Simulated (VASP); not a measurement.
# ScB2 (Fd-3m) in VASP: single point with r2SCAN

Aim: the single point of ScB2 with r2SCAN.

All numbers are computed with VASP 6.6.1; they aren't measurements. Logs are shortened: lines on timing, memory, paths and dates and some standing lists are left out, and cuts for length are marked.

## 1. The cell of the first run

The structure is cubic, space group Fd-3m (No. 227). Conventional cell: a = 6.112 Å, b = 6.112 Å, c = 6.112 Å, α = 90.00°, β = 90.00°, γ = 90.00°. Within 3.3 Å of Sc (site symmetry -43m) lie 12 B at 2.53 Å and 4 Sc at 2.65 Å. B (site symmetry -3m) has 6 B at 2.16 Å and 6 Sc at 2.53 Å within 2.9 Å.

## 2. Single point, r2SCAN

POSCAR

```
ScB2
1.0
    0.0000000000      3.0559251819      3.0559251819
    3.0559251819      0.0000000000      3.0559251819
    3.0559251819      3.0559251819      0.0000000000
Sc B
2 4
Direct
    0.2500000000      0.2500000000      0.2500000000
    0.0000000000      0.0000000000      0.0000000000
    0.6250000000      0.6250000000      0.6250000000
    0.1250000000      0.6250000000      0.6250000000
    0.6250000000      0.1250000000      0.6250000000
    0.6250000000      0.6250000000      0.1250000000
```

INCAR.step1

```
SYSTEM = ScB2
ALGO = Normal
EDIFF = 1E-5
ENCUT = 910
GGA = PE
GGA_COMPAT = .FALSE.
ISMEAR = -1
LASPH = .TRUE.
LCHARG = .FALSE.
LREAL = .FALSE.
LWAVE = .TRUE.
NBANDS = 26
NELM = 120
PREC = Accurate
SIGMA = 0.1
```

INCAR.step2

```
SYSTEM = ScB2
ALGO = Normal
EDIFF = 1E-6
ENCUT = 910
GGA_COMPAT = .FALSE.
ISIF = 2
ISMEAR = -1
ISTART = 1
LASPH = .TRUE.
LCHARG = .FALSE.
LMIXTAU = .TRUE.
LREAL = .FALSE.
LWAVE = .FALSE.
METAGGA = R2SCAN
NBANDS = 26
NELM = 120
PREC = Accurate
SIGMA = 0.1
```

KPOINTS

```
k-points
0
G
  6 6 6
  0 0 0
```

Potentials or basis: VASP PAW PBE potentials, release 64 (Sc_sv, B_h).

Run with:

```
> cat potpaw_PBE.64/Sc_sv/POTCAR potpaw_PBE.64/B_h/POTCAR > POTCAR
> cp INCAR.step1 INCAR
> mpirun -np 1 vasp_std > vasp.out
> cp INCAR.step2 INCAR
> mpirun -np 1 vasp_std > vasp.out
```

OUTCAR:

```text
SYSTEM = ScB2
   EDIFF = 1E-6
   ENCUT = 910
   ISIF = 2
   ISMEAR = -1
   ISTART = 1
   LASPH = .TRUE.
   LREAL = .FALSE.
   METAGGA = R2SCAN
   NELM = 120
   PREC = Accurate

 ion  position               nearest neighbor table
   1  0.250  0.250  0.250-   2 2.65   2 2.65   2 2.65   2 2.65
   2  0.000  0.000  0.000-   1 2.65   1 2.65   1 2.65   1 2.65
   3  0.625  0.625  0.625-
   4  0.125  0.625  0.625-
   5  0.625  0.125  0.625-
   6  0.625  0.625  0.125-

  LATTYP: Found a face centered cubic cell.
 ALAT       =     6.1118503638

  Lattice vectors:

 A1 = (   0.0000000000,   3.0559251819,   3.0559251819)
 A2 = (   3.0559251819,   0.0000000000,   3.0559251819)
 A3 = (   3.0559251819,   3.0559251819,   0.0000000000)

Analysis of symmetry for initial positions (statically):
=====================================================================
 Subroutine PRICEL returns:
 Original cell was already a primitive cell.

 Routine SETGRP: Setting up the symmetry group for a
 face centered cubic supercell.

 Subroutine GETGRP returns: Found 48 space group operations
 (whereof 24 operations were pure point group operations)
 out of a pool of 48 trial point group operations.

The static configuration has the point symmetry T_d .
 The point group associated with its full space group is O_h .

Analysis of symmetry for dynamics (positions and initial velocities):
=====================================================================
 Subroutine PRICEL returns:
 Original cell was already a primitive cell.

 Routine SETGRP: Setting up the symmetry group for a
 face centered cubic supercell.

 Subroutine GETGRP returns: Found 48 space group operations
 (whereof 24 operations were pure point group operations)
 out of a pool of 48 trial point group operations.

The dynamic configuration has the point symmetry T_d .
 The point group associated with its full space group is O_h .

 Subroutine INISYM returns: Found 48 space group operations
 (whereof 24 operations are pure point group operations),
 and found     1 'primitive' translations

----------------------------------------------------------------------------------------

                                     Primitive cell

  volume of cell :      57.0766

  direct lattice vectors                    reciprocal lattice vectors
     0.000000000  3.055925182  3.055925182    -0.163616571  0.163616571  0.163616571
     3.055925182  0.000000000  3.055925182     0.163616571 -0.163616571  0.163616571
     3.055925182  3.055925182  0.000000000     0.163616571  0.163616571 -0.163616571

  length of vectors
     4.321730838  4.321730838  4.321730838     0.283392214  0.283392214  0.283392214

  position of ions in fractional coordinates (direct lattice)
     0.250000000  0.250000000  0.250000000
     0.000000000  0.000000000  0.000000000
     0.625000000  0.625000000  0.625000000
     0.125000000  0.625000000  0.625000000
     0.625000000  0.125000000  0.625000000
     0.625000000  0.625000000  0.125000000

  ion indices of the primitive-cell ions
   primitive index   ion index
                 1           1
                 2           2
                 3           3
                 4           4
                 5           5
                 6           6

----------------------------------------------------------------------------------------

 KPOINTS: k-points

Automatic generation of k-mesh.
 Grid dimensions read from file:
 generate k-points for:    6    6    6

 Generating k-lattice:

  Cartesian coordinates                     Fractional coordinates (reciprocal lattice)
    -0.027269429  0.027269429  0.027269429     0.166666667  0.000000000  0.000000000
     0.027269429 -0.027269429  0.027269429     0.000000000  0.166666667  0.000000000
     0.027269429  0.027269429 -0.027269429     0.000000000  0.000000000  0.166666667

  Length of vectors
     0.047232036  0.047232036  0.047232036

  Shift w.r.t. Gamma in fractional coordinates (k-lattice)
     0.000000000  0.000000000  0.000000000

 Subroutine IBZKPT returns following result:
 ===========================================

 Found     16 irreducible k-points:

 Following reciprocal coordinates:
            Coordinates               Weight
  0.000000  0.000000  0.000000      1.000000
  0.166667  0.000000  0.000000      8.000000
  0.333333  0.000000  0.000000      8.000000
  0.500000  0.000000  0.000000      4.000000
  0.166667  0.166667  0.000000      6.000000
  0.333333  0.166667  0.000000     24.000000
[... 8 lines left out ...]
 -0.333333  0.333333  0.166667     24.000000
 -0.333333  0.500000  0.166667     12.000000
   k-points           NKPTS =     16   k-points in BZ     NKDIM =     16   number of bands    NBANDS=     26
   number of dos      NEDOS =    301   number of ions     NIONS =      6
   total plane-waves  NPLWV = 110592
   dimension x,y,z NGX =    48 NGY =   48 NGZ =   48
   dimension x,y,z NGXF=    96 NGYF=   96 NGZF=   96
   ions per type =               2   4
   NGX,Y,Z   is equivalent  to a cutoff of  18.46, 18.46, 18.46 a.u.
   NGXF,Y,Z  is equivalent  to a cutoff of  36.93, 36.93, 36.93 a.u.
 SYSTEM =  ScB2
   PREC   = accura    normal or accurate (medium, high low for compatibility)
   ISTART =      1    job   : 0-new  1-cont  2-samecut
   ICHARG =      0    charge: 1-file 2-atom 10-const
   ISPIN  =      1    spin polarized calculation?
   LNONCOLLINEAR =      F non collinear calculations
   LSORBIT =      F    spin-orbit coupling
   LASPH  =      T    aspherical Exc in radial PAW
   ENCUT  =  910.0 eV  66.88 Ry    8.18 a.u.  10.63 10.63 10.63*2*pi/ulx,y,z
   NELM   =    120;   NELMIN=  2; NELMDL=  0     # of ELM steps
   EDIFF  = 0.1E-05   stopping-criterion for ELM
   LREAL  =      F    real-space projection
   EDIFFG = 0.1E-04   stopping-criterion for IOM
   NSW    =      0    number of steps for IOM
   IBRION =     -1    ionic relax: 0-MD 1-quasi-New 2-CG
   NFREE  =      0    steps in history (QN), initial steepest desc. (CG)
   ISIF   =      2    stress and relaxation
   ISYM   =      2    0-nonsym 1-usesym 2-fastsym
   POTIM  = 0.5000    time-step for ionic-motion
   TEBEG  =    0.0;   TEEND  =   0.0 temperature during run
   PSTRESS=    0.0 pullay stress
   NELECT =      34.0000    total number of electrons
   NUPDOWN=      -1.0000    fix difference up-down
   EMIN   =  10.00;   EMAX   =-10.00  energy-range for DOS
   EFERMI =   0.00;   METHOD = LEGACY
   ISMEAR =    -1;   SIGMA  =   0.10  broadening in eV -4-tet -1-fermi 0-gaus
   EFERMI_NEDOS =   21; number of points for ismear=-14 and -15
   IALGO  =     38    algorithm
   IMIX   =      4    mixing-type and parameters
     AMIX     =   0.40;   BMIX     =  1.00
     AMIX_MAG =   1.60;   BMIX_MAG =  1.00
  volume/ion in A,a.u.               =       9.51        64.20
  Fermi-wavevector in a.u.,A,eV,Ry     =   1.377469  2.603038 25.815968  1.897420
  Thomas-Fermi vector in A             =   2.502619
   LORBIT       =      0    0 simple, 1 ext, 2 COOP (PROOUT), +10 PAW based schemes
   METAGGA = R2SCAN    functional components
   LHFCALC =     F    Hartree Fock is set to
   AEXX    =    0.0000 exact exchange contribution
   IVDW    =     0    specifies the selected vdW correction
   LEPSILON=     F    determine dielectric tensor
   LRPA    =     F    only Hartree local field effects (RPA)
 non-spin polarized calculation
  energy-cutoff  :      910.00
  volume of cell :       57.08
 maximum number of plane-waves:      3582
 NGX is ok and might be reduce to    48
   NGX = 21   NGY = 21   NGZ = 21

 number of electron      34.0000001 magnetization

 Free energy of the ion-electron system (eV)
  ---------------------------------------------------
  ext. energy  EPLUGINS =         0.00000000
  ---------------------------------------------------
  free energy    TOTEN  =       -51.73437703 eV

  energy without entropy =      -51.67493571  energy(sigma->0) =      -51.70465637

 E-fermi :   8.1865     XC(G=0): -13.3033

 val. band max:        8.1498127513   @ k =   0.5000   0.3333   0.0000
 cond. band min:       8.3529222602   @ k =   0.3333   0.1667   0.0000
 fundamental gap:      0.2031095089
 Fermi energy:         8.1865294557

 k-point     1 :       0.0000    0.0000    0.0000
  band No.  band energies     occupation
      1     -42.3395      2.00000
      2     -41.9004      2.00000
      3     -20.2828      2.00000
      4     -20.2828      2.00000
      5     -20.2828      2.00000
      6     -19.6562      2.00000
[... 18 lines left out ...]
     25      15.3448      0.00000
     26      15.3448      0.00000

 k-point     2 :       0.1667    0.0000    0.0000
  band No.  band energies     occupation
      1     -42.3179      2.00000
      2     -41.9222      2.00000
      3     -20.3143      2.00000
      4     -20.3143      2.00000
      5     -20.3079      2.00000
      6     -19.6486      2.00000
[... 18 lines left out ...]
     25      14.5588      0.00000
     26      14.5864      0.00000

 k-point     3 :       0.3333    0.0000    0.0000
  band No.  band energies     occupation
      1     -42.2655      2.00000
      2     -41.9751      2.00000
      3     -20.3701      2.00000
      4     -20.3701      2.00000
      5     -20.3612      2.00000
      6     -19.6290      2.00000
[... 18 lines left out ...]
     25      13.6895      0.00000
     26      13.6895      0.00000

 k-point     4 :       0.5000    0.0000    0.0000
  band No.  band energies     occupation
      1     -42.2301      2.00000
      2     -42.0107      2.00000
      3     -20.3952      2.00000
      4     -20.3952      2.00000
      5     -20.3889      2.00000
      6     -19.6174      2.00000
[... 18 lines left out ...]
     25      13.5609      0.00000
     26      13.5610      0.00000
[... 264 lines left out ...]
      1     -42.2155      2.00000
      2     -42.0254      2.00000
      3     -20.5043      2.00000
      4     -20.4444      2.00000
      5     -20.1693      2.00000
      6     -19.8086      2.00000
[... 18 lines left out ...]
     25      13.6810      0.00000
     26      14.4778      0.00000

 k-point    15 :      -0.3333    0.3333    0.1667
  band No.  band energies     occupation
      1     -42.1754      2.00000
      2     -42.0657      2.00000
      3     -20.5356      2.00000
      4     -20.4695      2.00000
      5     -20.1271      2.00000
      6     -19.8476      2.00000
[... 18 lines left out ...]
     25      13.5809      0.00000
     26      14.1934      0.00000

 k-point    16 :      -0.3333    0.5000    0.1667
  band No.  band energies     occupation
      1     -42.1206      2.00000
      2     -42.1206      2.00000
      3     -20.5190      2.00000
      4     -20.5190      2.00000
      5     -19.9929      2.00000
      6     -19.9929      2.00000
[... 18 lines left out ...]
     25      13.9982      0.00000
     26      13.9982      0.00000

------------------------ aborting loop because EDIFF is reached ----------------------------------------

  FORCE on cell =-STRESS in cart. coord.  units (eV):
  Direction    XX          YY          ZZ          XY          YZ          ZX
  --------------------------------------------------------------------------------------
  -------------------------------------------------------------------------------------
  Total        0.3847829      0.3847829      0.3847829      0.0000000      0.0000000      0.0000000
  in kB       10.8011048     10.8011048     10.8011048      0.0000000      0.0000000      0.0000000
  external PRESSURE =      10.8011048 kB  Pullay stress =       0.0000000 kB

 VOLUME and BASIS-vectors are now :
 -----------------------------------------------------------------------------
  energy-cutoff  :      910.00
  volume of cell :       57.08
      direct lattice vectors                 reciprocal lattice vectors
     0.000000000  3.055925182  3.055925182    -0.163616571  0.163616571  0.163616571
     3.055925182  0.000000000  3.055925182     0.163616571 -0.163616571  0.163616571
     3.055925182  3.055925182  0.000000000     0.163616571  0.163616571 -0.163616571

 POSITION                                       TOTAL-FORCE (eV/Angst)
 -----------------------------------------------------------------------------------
      1.52796      1.52796      1.52796        -0.000000      0.000000      0.000000
      0.00000      0.00000      0.00000         0.000000     -0.000000      0.000000
      3.81991      3.81991      3.81991        -0.000000      0.000000     -0.000000
      3.81991      2.29194      2.29194         0.000000      0.000000     -0.000000
      2.29194      3.81991      2.29194        -0.000000     -0.000000      0.000000
      2.29194      2.29194      3.81991         0.000000     -0.000000     -0.000000
 -----------------------------------------------------------------------------------
    total drift:                               -0.000000      0.000000     -0.000000

  FREE ENERGIE OF THE ION-ELECTRON SYSTEM (eV)
  ---------------------------------------------------
  free  energy   TOTEN  =       -51.7343770289 eV

  energy  without entropy=      -51.6749357096  energy(sigma->0) =      -51.70465637
```

It took 2.7 min on 1 thread of Intel Xeon Platinum 8488C (Sapphire Rapids), shared host; peak memory 0.37 GiB.

Results:

| Quantity | Value |
| --- | --- |
| Free energy | -51.7344 eV |
| Pressure | 1.1 GPa |
| Band gap on the k mesh | zero (bands 17 and 18 overlap by 4.68 eV) |

Levels at points of the mesh, in eV from the Fermi level:
| k point | band 13 | band 14 | band 15 | band 16 | band 17 | band 18 | band 19 | band 20 | band 21 | band 22 |
| --- | --- | --- | --- | --- | --- | --- | --- | --- | --- | --- |
| (0.00, 0.00, 0.00) | -4.26 | -3.84 | -3.84 | -3.35 | -3.35 | -3.35 | 4.26 | 4.26 | 4.26 | 5.30 |
| (0.50, 0.00, 0.00) | -5.36 | -3.19 | -3.19 | -0.25 | -0.25 | 0.97 | 3.26 | 3.26 | 4.07 | 4.58 |
| (0.50, 0.50, 0.00) | -4.74 | -4.74 | -0.31 | -0.31 | 1.33 | 1.33 | 1.51 | 1.51 | 1.51 | 1.51 |

Caveat: the PAW data sets were made with another functional, which shifts forces and pressure a little.

The gap in the log of VASP goes by the Fermi energy; the results here count the filled bands.